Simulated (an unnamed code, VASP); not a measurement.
# Cross-check of TlBr between VASP and the unnamed code, part 2 of 2

Wanted: the spread between two codes on one cell, functional and k mesh. The cell is taken from a series of runs on this material, whose earlier steps may have relaxed, scaled, displaced or heated it; both programs get it as it stands.

VASP 6.6.1 and the unnamed code.

So far: Starting point; VASP: zone-centre phonons, PBE.

**3. The unnamed code: zone-centre phonons, PBE**

Level of this step: the unnamed code beside VASP: Kohn-Sham DFT, plane waves, PBE (unnamed code).

The unnamed code runs on its default PAW (the set named soft_2) files.

The same cell, functional and mesh now go to the unnamed code, which takes its cutoff from its data sets.

input.yaml

```yaml
crystal:
  lattice:
    - [4.0118950872, 0.0, 0.0]
    - [0.0, 4.0118950872, 0.0]
    - [0.0, 0.0, 4.0118950872]
  atoms:
    - { symbol: Tl, position: [0.0, 0.0, 0.0] }
    - { symbol: Br, position: [0.5, 0.5, 0.5] }
kpoints:
  mp_grid: { grid: [8, 8, 8] }
hamiltonian:
  xc: pbe
scf:
  occupations: { method: fixed }
output:
  eigenvalues: true
phonons:
  method: dfpt
  dielectric: true
  rigid_motions: translations
  qmesh: [4, 4, 4]
  temperatures: { t_max: 1000, t_step: 50 }
  qpath:
    path:
      - [[0.0, 0.0, 0.0], [0.0, 0.5, 0.0], [0.5, 0.5, 0.0], [0.0, 0.0, 0.0], [0.5, 0.5, 0.5], [0.0, 0.5, 0.0]]
      - [[0.5, 0.5, 0.5], [0.5, 0.5, 0.0]]
    npoints: 10
```

Started as:

```
dft run input.yaml --threads 2 --pin off --max-ram 5120MiB --backend cpu --events-out ev --progress --plain --runs-dir out
```

Numbers of over 12 decimals in the logs are rounded to 6 here.

Output:

```text
Engine: dft, aarch64-unknown-linux-gnu
Pseudopotentials: kind: paw
Pseudopotential: Tl, paw, valence charge 13, recommended cutoff 420 eV (normal), Tl.paw
Pseudopotential: Br, paw, valence charge 7, recommended cutoff 420 eV (normal), Br.paw
Functional definition: PBE
  parameter kappa = 0.804
  parameter beta = 0.066725
  exchange = pbe_x(kappa = kappa, mu = beta*pi^2/3)
  correlation = pbe_c(beta = beta)
Crystal: 2 atoms, lattice volume = 64.573 Å³
Basis set: ecut = 420 eV, 1237 PW (Γ), exchange–correlation on 54×54×54 points (8 copies of the dense FFT grid, shifted against one another)
Bands: 14, of which v1, the nominal top of the filled ones, is band 10 counted from 1 (9 counted from 0)
Symmetry: 48 space group operations
k-points: 75 of 512 (irreducible under 8 space group operations, time reversal used)
Non-local potential: Tl, projectors of the file, l = 0: 2, l = 1: 2, l = 2: 2, l = 3: 1
Non-local potential: Br, projectors of the file, l = 0: 2, l = 1: 2, l = 2: 2
PAW form: soft (Blöchl's): semilocal exchange-correlation on the pseudo side does not see the compensation charge
PAW one-centre angular grid: Tl, 590 points (default); XC on 64 Gauss nodes
PAW one-centre angular grid: Br, 110 points (default); XC on 64 Gauss nodes
Initial density: superposition of atomic densities (neutral atoms: chi_scale 0, normalization atom), corrected by the library's trained network
Initial wavefunctions: pseudopotential atomic-orbital guess
Functional: x = pbe(κ = 0.804, μ = 0.219515), c = pbe(β = 0.066725)
SCF iter   1: F=—  HF=-14229.003641 eV  |F-HF|=—  |Δ(HF+E_count)|=         —  Δρ=6.81e-4  dr2=5.57e-4  ethr=1.77e-3  ⟨swp⟩=4.8  Hψ=4762  notcnv=0  defer=132
preconditioner: auto → Resta (q_TF=auto, 2.244 Å⁻¹)  ε∞=3.5  [insulator: Δε(μ)=1.913 eV  Ē_g=12.974 eV  n_scr=18 (ndim 8)  ℏωp=20.7 eV  f_vac=0.000  ε∞_Penn≈3.5]
SCF iter   2: F=—  HF=-14229.003037 eV  |F-HF|=—  |Δ(HF+E_count)|=   6.03e-4  Δρ=7.41e-4  dr2=7.63e-4  ethr=2.78e-6  ⟨swp⟩=3.4  Hψ=3052  notcnv=0  defer=141
SCF iter   3: F=—  HF=-14229.002916 eV  |F-HF|=—  |Δ(HF+E_count)|=   1.21e-4  Δρ=5.01e-4  dr2=3.60e-4  ethr=2.78e-6  ⟨swp⟩=1.0  Hψ=1050  notcnv=0  defer=136
SCF iter   4: F=—  HF=-14229.002844 eV  |F-HF|=—  |Δ(HF+E_count)|=   7.23e-5  Δρ=2.85e-4  dr2=1.15e-4  ethr=1.80e-6  ⟨swp⟩=1.0  Hψ=1051  notcnv=0  defer=46
SCF iter   5: F=—  HF=-14229.002815 eV  |F-HF|=—  |Δ(HF+E_count)|=   2.90e-5  Δρ=1.59e-4  dr2=2.75e-5  ethr=5.76e-7  ⟨swp⟩=1.5  Hψ=1181  notcnv=0  defer=19
SCF iter   6: F=—  HF=-14229.002835 eV  |F-HF|=—  |Δ(HF+E_count)|=   1.99e-5  Δρ=1.23e-4  dr2=8.56e-6  ethr=1.38e-7  ⟨swp⟩=2.0  Hψ=1802  notcnv=0  defer=35
SCF iter   7: F=—  HF=-14229.002935 eV  |F-HF|=—  |Δ(HF+E_count)|=   9.98e-5  Δρ=4.75e-4  dr2=3.16e-4  ethr=4.28e-8  ⟨swp⟩=2.3  Hψ=1833  notcnv=0  defer=11  recentre
SCF iter   8: F=—  HF=-14229.002868 eV  |F-HF|=—  |Δ(HF+E_count)|=   6.65e-5  Δρ=2.75e-4  dr2=1.07e-4  ethr=4.28e-8  ⟨swp⟩=2.0  Hψ=1800  notcnv=0  defer=1
SCF iter   9: F=—  HF=-14229.002846 eV  |F-HF|=—  |Δ(HF+E_count)|=   2.24e-5  Δρ=1.43e-4  dr2=2.96e-5  ethr=4.28e-8  ⟨swp⟩=2.0  Hψ=1800  notcnv=0
SCF iter  10: F=—  HF=-14229.002838 eV  |F-HF|=—  |Δ(HF+E_count)|=   7.76e-6  Δρ=4.07e-6  dr2=2.49e-8  ethr=4.28e-8  ⟨swp⟩=2.0  Hψ=1800  notcnv=0
SCF iter  11: F=—  HF=-14229.002835 eV  |F-HF|=—  |Δ(HF+E_count)|=   3.09e-6  Δρ=5.76e-7  dr2=1.34e-10  ethr=1.24e-10  ⟨swp⟩=2.0  Hψ=1803  notcnv=0
SCF iter  12: F=-14229.002835 eV  HF=-14229.002835 eV  |F-HF|=1.27e-11  |Δ(HF+E_count)|=  3.87e-10  Δρ=1.04e-7  dr2=5.67e-12  ethr=1.00e-12  ⟨swp⟩=8.1  Hψ=6650  notcnv=0
SCF 1 converged in 12 iterations: F = -14229.002835 eV  dr2 = 5.67e-12
  greatest PAW one-centre occupation: 0.967 electrons in one spin orbital (limit 2), on the Tl atom at site 0 (counted from 0), in its partial waves of l = 2
DFPT response loops at Γ: preconditioner auto → none (the input reference at scf.mixing.eps_inf says where Resta's filter doesn't serve); β = 0.50; Broyden in place of MSR1
── the response to a field inside a basis, on 8×8×8 k-points: an SCF that follows is theirs, and a resumed run solves both again ──
Bands: 11, of which v1, the nominal top of the filled ones, is band 10 counted from 1 (9 counted from 0)
k-points: 20 of 512
Initial density: handed on by an earlier stage of this run
Initial wavefunctions: pseudopotential atomic-orbital guess (no wavefunctions were taken with the density)
Eigensolver: Dense (20 Hₖ)
SCF iter   1: F=—  HF=-14229.001576 eV  |F-HF|=—  |Δ(HF+E_count)|=         —  Δρ=4.08e-5  dr2=2.02e-7  ethr=1.00e-1
preconditioner: auto → Resta (q_TF=auto, 2.244 Å⁻¹)  ε∞=4.6  [insulator: Δε(μ)=2.521 eV  Ē_g=10.819 eV  n_scr=18 (ndim 8)  ℏωp=20.7 eV  f_vac=0.000  ε∞_Penn≈4.6]
SCF iter   2: F=-14229.001578 eV  HF=-14229.001578 eV  |F-HF|=5.95e-7  |Δ(HF+E_count)|=   1.49e-6  Δρ=2.19e-5  dr2=6.27e-8  ethr=1.01e-9
SCF 1 converged in 2 iterations: F = -14229.001578 eV  dr2 = 6.27e-8
DFPT response loops at Γ: mixed as the last ones told, above
[...]
E_vxc        = -245.536738  (∫ρ·V_xc dr)
  E_paw        = -12408.538905  (= ΣΔE_a)
  E_vpaw       = -280.709355  (= ΣTr[D̂ρ^β])
  E_aug_tail   = 0.000033  (compensation charges beyond the density's cutoff)
  E_ewald      = -1371.955992
  E_smearing   = -0.000000  (= −TS)
  E_closure    = -0.000000  (closes the sum)
  Σ components = -14229.002835   (vs F -14229.002835, Δ=0.00e0)
--- Band table (eV; the first three rows and the last of 75) ---
  k-point 0: bands = [... 6 lower, 0.2477, 3.6306, 3.6306, 3.6306, 11.9086, 11.9086, 11.9798, 11.9798]
  k-point 1: bands = [... 6 lower, 0.1275, 3.6939, 3.6939, 3.7058, 10.5681, 11.7758, 11.7758, 12.0067]
  k-point 2: bands = [... 6 lower, -0.1604, 3.8546, 3.8546, 3.9775, 8.9053, 11.2863, 11.2863, 12.2886]
  k-point 74: bands = [... 6 lower, 2.0813, 3.0274, 3.0274, 3.0274, 7.0710, 7.0710, 7.0710, 17.5043]
--- Phonons (Γ-DFPT): 2 representative perturbations + reference, on 75 of 512 k-points (Σ response iterations 6) ---
  k mesh reduced under 8 symmetry operations, with k and −k counted as one. Each operation leaves every solved perturbation unchanged. A smaller set is not considered because the run solves the response to a homogeneous field
  ASR residual: 1.296e-4 → 0.000e0 eV/Å²; symmetrization residual: 6.358e-5 eV/Å²
  ASR residual per site (eV/Å²): 1.81e-5 1.30e-4
  Γ frequencies (cm⁻¹): 0.00 0.00 0.00 29.48 29.48 29.48
  ε∞ (high-frequency dielectric tensor):
        5.885936     0.000000     0.000000
        0.000000     5.885936     0.000000
        0.000000     0.000000     5.885936
  ε⁰ (static dielectric tensor: ions relaxed, cell fixed):
       72.314171    -0.000000    -0.000000
       -0.000000    72.314171     0.000000
       -0.000000     0.000000    72.314171
  ε⁰ − ε∞ (ionic part):
       66.428235    -0.000000    -0.000000
       -0.000000    66.428235     0.000000
       -0.000000     0.000000    66.428235
  softest optical mode at Γ: 29.48 cm⁻¹; the repairs (sum rule, projections) moved no ω² at Γ by more than (1.32 cm⁻¹)²
  Born effective charges Z* (e; rows j = field, columns β = displacement):
    site 0:
         2.08593   -0.00000    0.00000
        -0.00000    2.08593    0.00000
        -0.00000    0.00000    2.08593
    site 1:
        -2.08593    0.00000    0.00000
         0.00000   -2.08593    0.00000
         0.00000    0.00000   -2.08593
  Z* charge neutrality: 2.249e-3 e pre-enforcement
  solved inside a basis spanned on kpoints, on 8×8×8 k-points, its susceptibility summed on 12×12×12: ε∞ is read to err by 1.8e-2, Z* by 1.5e-2 e (field_mesh: kpoints solves on kpoints); Z* is corrected for what the basis lacks
  optical modes at Γ without the LO–TO term, one row a degenerate level:
      ω (cm⁻¹)  modes    IR ((D/Å)²/amu)
         29.48      3             5.2424
  optical modes at Γ + LO–TO along q̂ = [1.0000, 0.0000, 0.0000]:
      ω (cm⁻¹)  modes    IR ((D/Å)²/amu)
         29.48      2             3.4949
        103.32      1             1.7475
  optical modes at Γ + LO–TO along q̂ = [0.0000, 1.0000, 0.0000]:
      ω (cm⁻¹)  modes    IR ((D/Å)²/amu)
         29.48      2             3.4949
        103.32      1             1.7475
  optical modes at Γ + LO–TO along q̂ = [0.0000, 0.0000, 1.0000]:
      ω (cm⁻¹)  modes    IR ((D/Å)²/amu)
         29.48      2             3.4949
        103.32      1             1.7475
--- Phonons (arbitrary-q DFPT): 10 irreducible q on the 4×4×4 mesh ---
  q = [0.0000, 0.0000, 0.0000] (star 1, of the zone-centre solve; hermiticity 6.92e-4, symmetrization 2.06e-12): -0.00 0.00 0.00 29.48 29.48 29.48
  q = [0.0000, 0.0000, 0.2500] (star 6, 4 solved perturbations in 640 linear systems a pass and spin channel, the states on 200 of 512 k-point pairs; hermiticity 3.14e-5, symmetrization 3.56e-12): 13.28 13.28 40.03 40.03 43.58 103.81
  q = [0.0000, 0.0000, -0.5000] (star 3, 4 solved perturbations in 400 linear systems a pass and spin channel, the states on 125 of 512 k-point pairs; hermiticity 1.51e-11, symmetrization 6.36e-12): 15.21 15.21 48.79 48.79 63.00 102.29
  q = [0.0000, 0.2500, 0.2500] (star 12, 4 solved perturbations in 1000 linear systems a pass and spin channel, the states on 320 of 512 k-point pairs; hermiticity 4.35e-5, symmetrization 9.00e-13): 12.95 28.55 40.91 47.02 50.66 89.81
  q = [0.0000, 0.2500, -0.5000] (star 12, 6 solved perturbations on 200 of 512 k-point pairs; hermiticity 2.63e-5, symmetrization 6.90e-12): 11.93 29.61 42.17 49.99 59.76 86.32
  q = [0.0000, -0.5000, -0.5000] (star 3, 4 solved perturbations in 400 linear systems a pass and spin channel, the states on 125 of 512 k-point pairs; hermiticity 6.56e-5, symmetrization 1.18e-12): 7.11 33.27 37.74 37.74 62.48 62.48
  q = [0.2500, 0.2500, 0.2500] (star 8, 2 solved perturbations on 288 of 512 k-point pairs; hermiticity 3.60e-5, symmetrization 4.28e-12): 29.26 29.26 41.72 62.09 62.09 76.21
  q = [0.2500, 0.2500, -0.5000] (star 12, 4 solved perturbations in 1000 linear systems a pass and spin channel, the states on 320 of 512 k-point pairs; hermiticity 1.45e-5, symmetrization 5.41e-12): 29.05 29.52 45.29 51.25 71.18 79.20
  q = [0.2500, -0.5000, -0.5000] (star 6, 4 solved perturbations in 640 linear systems a pass and spin channel, the states on 200 of 512 k-point pairs; hermiticity 3.91e-5, symmetrization 1.37e-12): 29.05 38.49 38.49 67.58 74.77 74.77
  q = [-0.5000, -0.5000, -0.5000] (star 1, 2 solved perturbations on 75 of 512 k-point pairs; hermiticity 9.01e-14, symmetrization 1.06e-12): 39.01 39.01 39.01 84.32 84.32 84.32
  sum rule: each row above includes the acoustic sum rule's correction from the zone centre's row sums; it moved no ω² by more than (0.66 cm⁻¹)²
  mesh force constants: q→R imaginary residual 7.33e-19; ASR residual 1.296e-4 → 0.000e0 eV/Å²; symmetrization residual 1.332e-15 eV/Å²
  interpolated dispersion: 63 rows × 6 modes
  density of states and harmonic sums: on the 16×16×16 q-mesh, interpolated from the force constants of a 4×4×4 supercell (with the dipole–dipole term)
  largest difference from the sums on the solved wave vectors: F 8.46e-3 eV, S 1.24e-5 and C_V 3.97e-6 eV/K
  zero-point energy: 0.017761 eV/cell   skipped modes (ω ≤ 0): 3   left out of the sums: 1.22e-4 of the cell's modes: C_V's classical limit lies that fraction below 3 k_B per atom; for a crystal, a wire or a layer, F and S can be off by more, and a phonons.interpolated_qmesh denser along its periods is the remedy for the sampling
[key lines of the parts left out:]
SCF converged after 12 iterations
Free energy (F): -14229.002835 eV
Fermi energy:    4.834100 eV
```

Run time: 4.3 min. Hardware: 2 threads of Arm Neoverse V1, shared host.

**4. Differences**

Known differences besides the potentials themselves: fixed occupations in the unnamed code, narrow Gaussian smearing in VASP; VASP's run holds the zone centre alone; VASP's response is taken on the typed mesh, the unnamed code refines its own for the field response alone; the cutoff is 420 eV in the unnamed code and 500 eV in VASP. Total energies have different zeros and are not compared.

Both answers:

```tsv
quantity	unnamed code	VASP	difference
ε∞ xx	5.89	5.90	-0.25 %
ε∞ yy	5.89	5.90	-0.25 %
ε∞ zz	5.89	5.90	-0.25 %
Born charge of Tl1 (mean of the diagonal) (e)	2.09	2.08	0.00
Born charge of Br2 (mean of the diagonal) (e)	-2.09	-2.08	0.00
optical mode 1 to 3 (cm⁻¹)	29.5	30.2	-0.7
```

Modes are paired by rising frequency, not by their patterns, so a pair may set unlike modes beside each other; they are those without the splitting of longitudinal modes.

**5. Results**

- r.m.s. difference of the optical zone-centre modes, each program's sorted by frequency (zone-centre phonons, PBE): 0.73 cm⁻¹

In words: The r.m.s. difference of the optical zone-centre modes, each program's sorted by frequency is 0.73 cm⁻¹ (zone-centre phonons, PBE). How closely two codes agree says nothing of how well the functional describes the real material.

[Lines on the potential files, build, host, timing and source positions are cut from VASP's logs without a mark.]

[Logs are printed without paths, hosts, clocks, repeated set-up lines and the standing remarks that a program may print on its own settings, such as how far it seeks lower states.]

[Hosts, paths, dates, database ids (printed as entryN), source tags and the programs' standing remarks are cut or masked in the printed files.]

[VASP runs that did not converge can be left out without a line of their own.]
